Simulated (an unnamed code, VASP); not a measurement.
# Cu2O (Cuprite): VASP beside the unnamed code

Aim: how closely do two programs agree when they are given the same cell, functional and k mesh? The cell is taken from a series of runs on this material, whose earlier steps may have relaxed, scaled, displaced or heated it; both programs get it as it stands.

Program: the unnamed code. Level of theory: plane waves, with VASP 6.6.1 beside it; LDA. Results are calculated unless marked as measured.

## Step 1: The starting structure

Symmetry: Pn-3m, No. 224, cubic system. The conventional cell has a = 4.166 Å, b = 4.166 Å, c = 4.166 Å, α = 90.00°, β = 90.00°, γ = 90.00°. Cu has 2 O at 1.80 Å nearest. O has 4 Cu at 1.80 Å nearest. Farther neighbours and most contacts between anions are not listed.

## Step 2: unnamed code: zone-centre phonons, LDA

The unnamed code runs on its default PAW (the set named soft_2) files.

Second derivatives magnify differences that forces hide, and they need a tight electronic threshold.

input.yaml reads:

```yaml
crystal:
  lattice:
    - [4.1662921075, 0.0, 0.0]
    - [0.0, 4.1662921075, 0.0]
    - [0.0, 0.0, 4.1662921075]
  atoms:
    - { symbol: Cu, position: [0.25, 0.25, 0.25] }
    - { symbol: Cu, position: [0.25, 0.75, 0.75] }
    - { symbol: Cu, position: [0.75, 0.75, 0.25] }
    - { symbol: Cu, position: [0.75, 0.25, 0.75] }
    - { symbol: O, position: [0.0, 0.0, 0.0] }
    - { symbol: O, position: [0.5, 0.5, 0.5] }
kpoints:
  mp_grid: { grid: [8, 8, 8] }
hamiltonian:
  xc: lda
scf:
  occupations: { method: fixed }
output:
  eigenvalues: true
phonons:
  method: dfpt
  dielectric: true
  rigid_motions: translations
```

Started as:

```
dft run input.yaml --threads 4 --pin off --max-ram 16384MiB --backend cpu --events-out ev --progress --plain --runs-dir out
```

Numbers of over 12 decimals in the logs are rounded to 6 here.

Log:

```text
Engine: dft, aarch64-unknown-linux-gnu
Pseudopotentials: kind: paw
Pseudopotential: Cu, paw, valence charge 19, recommended cutoff 420 eV (normal), Cu.paw
Pseudopotential: O, paw, valence charge 6, recommended cutoff 420 eV (normal), O.paw
Functional definition: SPW92
  exchange = slater_x
  correlation = pw_c
Crystal: 6 atoms, lattice volume = 72.318 Å³
Basis set: ecut = 420 eV, 1365 PW (Γ), exchange–correlation on 60×60×60 points (8 copies of the dense FFT grid, shifted against one another)
Bands: 53, of which v1, the nominal top of the filled ones, is band 44 counted from 1 (43 counted from 0)
Symmetry: 48 space group operations
k-points: 150 of 512 (irreducible under 2 space group operations, time reversal used)
Non-local potential: Cu, projectors of the file, l = 0: 3, l = 1: 2, l = 2: 3, l = 3: 1
Non-local potential: O, projectors of the file, l = 0: 2, l = 1: 2, l = 2: 1
PAW form: soft (Blöchl's): semilocal exchange-correlation on the pseudo side does not see the compensation charge
PAW frozen core: Cu, regenerated for the run's functional, and the local potential with it (the file was generated under x = pbe(κ = 0.804, μ = 0.219515), c = pbe(β = 0.066725))
PAW frozen core: O, regenerated for the run's functional, and the local potential with it (the file was generated under x = pbe(κ = 0.804, μ = 0.219515), c = pbe(β = 0.066725))
PAW one-centre angular grid: Cu, 590 points (default); XC on 64 Gauss nodes
PAW one-centre angular grid: O, 110 points (default); XC on 64 Gauss nodes
Initial density: superposition of atomic densities (neutral atoms: chi_scale 0, normalization atom), corrected by the library's trained network
Initial wavefunctions: pseudopotential atomic-orbital guess
Functional: x = slater, c = lda
SCF iter   1: F=—  HF=-27330.675813 eV  |F-HF|=—  |Δ(HF+E_count)|=         —  Δρ=2.41e-2  dr2=2.50e-1  ethr=1.77e-3  ⟨swp⟩=4.9  Hψ=25622  notcnv=0  defer=1004
preconditioner: auto → Resta (q_TF=auto, 2.819 Å⁻¹)  ε∞=11.0  [insulator: Δε(μ)=0.700 eV  Ē_g=10.354 eV  n_scr=26 (ndim 8)  ℏωp=32.7 eV  f_vac=0.015  ε∞_Penn≈11.0]
SCF iter   2: F=—  HF=-27330.634702 eV  |F-HF|=—  |Δ(HF+E_count)|=   4.11e-2  Δρ=1.12e-2  dr2=5.42e-2  ethr=2.84e-4  ⟨swp⟩=2.1  Hψ=13448  notcnv=0  defer=978
SCF iter   3: F=—  HF=-27330.614626 eV  |F-HF|=—  |Δ(HF+E_count)|=   2.01e-2  Δρ=5.18e-3  dr2=9.51e-3  ethr=6.16e-5  ⟨swp⟩=2.5  Hψ=13546  notcnv=0  defer=1018
SCF iter   4: F=—  HF=-27330.612812 eV  |F-HF|=—  |Δ(HF+E_count)|=   1.81e-3  Δρ=1.88e-3  dr2=1.29e-3  ethr=1.08e-5  ⟨swp⟩=2.4  Hψ=10402  notcnv=0  defer=1035
SCF iter   5: F=—  HF=-27330.612441 eV  |F-HF|=—  |Δ(HF+E_count)|=   3.72e-4  Δρ=3.40e-4  dr2=6.28e-5  ethr=1.46e-6  ⟨swp⟩=2.5  Hψ=10817  notcnv=0  defer=472
SCF iter   6: F=—  HF=-27330.612442 eV  |F-HF|=—  |Δ(HF+E_count)|=   1.76e-6  Δρ=8.86e-5  dr2=2.55e-6  ethr=7.14e-8  ⟨swp⟩=2.0  Hψ=11233  notcnv=0  defer=452
SCF iter   7: F=—  HF=-27330.612443 eV  |F-HF|=—  |Δ(HF+E_count)|=   5.76e-7  Δρ=3.51e-5  dr2=4.88e-7  ethr=2.90e-9  ⟨swp⟩=1.1  Hψ=8048  notcnv=0  defer=452
SCF iter   8: F=—  HF=-27330.612443 eV  |F-HF|=—  |Δ(HF+E_count)|=  3.06e-10  Δρ=3.22e-6  dr2=7.98e-9  ethr=5.54e-10  ⟨swp⟩=2.0  Hψ=11315  notcnv=0  defer=452
SCF iter   9: F=—  HF=-27330.612443 eV  |F-HF|=—  |Δ(HF+E_count)|=  7.28e-10  Δρ=8.36e-7  dr2=4.54e-10  ethr=9.07e-12  ⟨swp⟩=2.5  Hψ=12431  notcnv=0  defer=452
SCF iter  10: F=-27330.612443 eV  HF=-27330.612443 eV  |F-HF|=2.18e-11  |Δ(HF+E_count)|=  2.18e-11  Δρ=1.20e-7  dr2=9.73e-12  ethr=1.00e-12  ⟨swp⟩=10.9  Hψ=42704  notcnv=0
SCF 1 converged in 10 iterations: F = -27330.612443 eV  dr2 = 9.73e-12
  greatest PAW one-centre occupation: 1.000 electrons in one spin orbital (limit 2), on the Cu atom at site 3 (counted from 0), in its partial waves of l = 0
DFPT response loops at Γ: preconditioner auto → Resta (q_TF=auto, 2.819 Å⁻¹)  ε∞=9.2 (no band partly filled); β = 1.00, the filter's whole step (`scf.mixing.beta` (0.50) is not read by the response loops at its default; to damp them type it under 1.00, their step now; it binds the ground state too); Broyden in place of MSR1
── the response to a field inside a basis, on 12×12×12 k-points: an SCF that follows is theirs, and a resumed run solves both again ──
Bands: 45, of which v1, the nominal top of the filled ones, is band 44 counted from 1 (43 counted from 0)
k-points: 56
Initial density: handed on by an earlier stage of this run
Initial wavefunctions: pseudopotential atomic-orbital guess (no wavefunctions were taken with the density)
Eigensolver: Dense (56 Hₖ)
SCF iter   1: F=—  HF=-27330.545726 eV  |F-HF|=—  |Δ(HF+E_count)|=         —  Δρ=4.30e-4  dr2=2.89e-5  ethr=1.00e-1
preconditioner: auto → Resta (q_TF=auto, 2.819 Å⁻¹)  ε∞=27.0  [insulator: Δε(μ)=0.725 eV  Ē_g=6.403 eV  n_scr=26 (ndim 8)  ℏωp=32.7 eV  f_vac=0.013  ε∞_Penn≈27.0]
SCF iter   2: F=—  HF=-27330.545719 eV  |F-HF|=—  |Δ(HF+E_count)|=   7.63e-6  Δρ=2.26e-4  dr2=1.79e-5  ethr=3.29e-8
SCF iter   3: F=—  HF=-27330.545717 eV  |F-HF|=—  |Δ(HF+E_count)|=   1.51e-6  Δρ=1.30e-4  dr2=4.52e-6  ethr=2.03e-8
SCF iter   4: F=—  HF=-27330.545715 eV  |F-HF|=—  |Δ(HF+E_count)|=   1.70e-6  Δρ=6.30e-5  dr2=1.56e-6  ethr=5.13e-9
SCF iter   5: F=-27330.545715 eV  HF=-27330.545715 eV  |F-HF|=1.09e-8  |Δ(HF+E_count)|=   3.97e-7  Δρ=1.22e-5  dr2=8.19e-8  ethr=1.77e-9
SCF 1 converged in 5 iterations: F = -27330.545715 eV  dr2 = 8.19e-8
  greatest PAW one-centre occupation: 1.000 electrons in one spin orbital (limit 2), on the Cu atom at site 2 (counted from 0), in its partial waves of l = 0
DFPT response loops at Γ: preconditioner auto → Resta (q_TF=auto, 2.819 Å⁻¹)  ε∞=9.1 (no band partly filled); β = 1.00, the filter's whole step (`scf.mixing.beta` (0.50) is not read by the response loops at its default; to damp them type it under 1.00, their step now; it binds the ground state too); Broyden in place of MSR1
WARN: field response: ε∞ stands inside a basis, on 12×12×12 points; the force constants stand on the 8×8×8 k-mesh, whose period is 8.66 times the interband length at k = (0.0000, 0.0000, 0.0000), direct gap 0.707 eV, under 14: take them and everything formed from them as unconverged, and compare with a denser kpoints.mp_grid
SCF converged after 10 iterations
Free energy (F): -27330.612443 eV
Harris-Foulkes:  -27330.612443 eV  (|F-HF|=2.18e-11)
Internal energy: -27330.612443 eV  (E = F + TS)
E sigma→0 (E₀):  -27330.612443 eV
Fermi energy:    11.741320 eV
--- Per-component energies (eV) ---
  E_band       = -1772.125997
  E_kinetic    = 1548.487369
  E_local      = -19276.097983  (includes V_loc(G=0)·N_el)
  E_nonlocal   = 1692.636023
  E_hartree    = 8400.508507
  E_xc         = -496.230049
  E_vxc        = -641.956408  (∫ρ·V_xc dr)
  E_paw        = -6676.123966  (= ΣΔE_a)
  E_vpaw       = -1896.218135  (= ΣTr[D̂ρ^β])
  E_aug_tail   = 0.006122  (compensation charges beyond the density's cutoff)
  E_ewald      = -12525.790951
  E_core_change = 1.992483  (= ΣΔE_core)
  E_smearing   = -0.000000  (= −TS)
  E_closure    = -0.000000  (closes the sum)
  Σ components = -27330.612443   (vs F -27330.612443, Δ=0.00e0)
--- Band table (eV; the first three rows and the last of 150) ---
  k-point 0: bands = [... 40 lower, 10.0269, 11.7413, 11.7413, 11.7413, 12.4488, 12.7072, 12.7072, 20.0010, ... 5 higher]
  k-point 1: bands = [... 40 lower, 10.0096, 11.0251, 11.6974, 11.6974, 12.5870, 12.9900, 13.4808, 19.6542, ... 5 higher]
  k-point 2: bands = [... 40 lower, 10.0336, 10.1785, 11.5713, 11.5713, 12.9807, 13.7128, 14.3478, 18.7979, ... 5 higher]
  k-point 149: bands = [... 40 lower, 10.6604, 11.1172, 11.1172, 11.1172, 14.0534, 14.0534, 14.0534, 16.8257, ... 5 higher]
--- Phonons (Γ-DFPT): 2 representative perturbations + reference, on 150 of 512 k-points (Σ response iterations 8) ---
  k mesh reduced under 2 symmetry operations, with k and −k counted as one. Each operation leaves every solved perturbation unchanged. A smaller set is not considered because the run solves the response to a homogeneous field
  ASR residual: 2.436e-5 → 0.000e0 eV/Å²; symmetrization residual: 1.610e-6 eV/Å²
  ASR residual per site (eV/Å²): 6.21e-6 6.21e-6 6.21e-6 6.21e-6 2.44e-5 2.44e-5
  Γ frequencies (cm⁻¹): 0.00 0.00 0.00 63.39 63.39 63.39 83.33 83.33 152.11 152.11 152.11 376.56 561.54 561.54 561.54 685.16 685.16 685.16
  ε∞ (high-frequency dielectric tensor):
        9.934238     0.000000     0.000000
        0.000000     9.934238     0.000000
        0.000000     0.000000     9.934238
  ε⁰ (static dielectric tensor: ions relaxed, cell fixed):
       10.912749     0.000000    -0.000000
        0.000000    10.912749    -0.000000
       -0.000000    -0.000000    10.912749
  ε⁰ − ε∞ (ionic part):
        0.978511     0.000000    -0.000000
        0.000000     0.978511    -0.000000
       -0.000000    -0.000000     0.978511
  softest optical mode at Γ: 63.39 cm⁻¹; the repairs (sum rule, projections) moved no ω² at Γ by more than (0.95 cm⁻¹)²
  Born effective charges Z* (e; rows j = field, columns β = displacement):
    site 0:
         0.84303    0.36430    0.36430
         0.36430    0.84303    0.36430
         0.36430    0.36430    0.84303
    site 1:
         0.84303   -0.36430   -0.36430
        -0.36430    0.84303    0.36430
        -0.36430    0.36430    0.84303
    site 2:
         0.84303    0.36430   -0.36430
         0.36430    0.84303   -0.36430
        -0.36430   -0.36430    0.84303
    site 3:
         0.84303   -0.36430    0.36430
        -0.36430    0.84303   -0.36430
         0.36430   -0.36430    0.84303
    site 4:
        -1.68606    0.00000   -0.00000
         0.00000   -1.68606   -0.00000
        -0.00000   -0.00000   -1.68606
    site 5:
[...]
Z* charge neutrality: 1.535e-3 e pre-enforcement
  solved inside a basis spanned on kpoints, on 12×12×12 k-points transformed towards the longest dipole: ε∞ is read to err by 2.9e-2, Z* by 2.1e-2 e (field_mesh: kpoints solves on kpoints); Z* is corrected for what the basis lacks
  optical modes at Γ without the LO–TO term, one row a degenerate level:
      ω (cm⁻¹)  modes    IR ((D/Å)²/amu)
[...]
optical modes at Γ + LO–TO along q̂ = [1.0000, 0.0000, 0.0000]:
      ω (cm⁻¹)  modes    IR ((D/Å)²/amu)
[...]
optical modes at Γ + LO–TO along q̂ = [0.0000, 1.0000, 0.0000]:
      ω (cm⁻¹)  modes    IR ((D/Å)²/amu)
[...]
optical modes at Γ + LO–TO along q̂ = [0.0000, 0.0000, 1.0000]:
      ω (cm⁻¹)  modes    IR ((D/Å)²/amu)
         63.39      3             0.0000
         83.33      2             0.0000
        152.11      2             0.6179
        154.93      1             0.2739
        376.56      1             0.0000
        561.54      3             0.0000
        685.16      2            18.6147
        705.08      1             9.3424
```

It took 1.7 min on 4 threads of Arm Neoverse V2, shared host; peak memory 2.4 GiB.

(Part 1 of 3 ends here.)

[Lines on the potential files, build, host, timing and source positions are cut from VASP's logs without a mark.]

[Logs are printed without paths, hosts, clocks, repeated set-up lines and the standing remarks that a program may print on its own settings, such as how far it seeks lower states.]

[Hosts, paths, dates, database ids (printed as entryN), source tags and the programs' standing remarks are cut or masked in the printed files.]

[VASP runs that did not converge can be left out without a line of their own.]
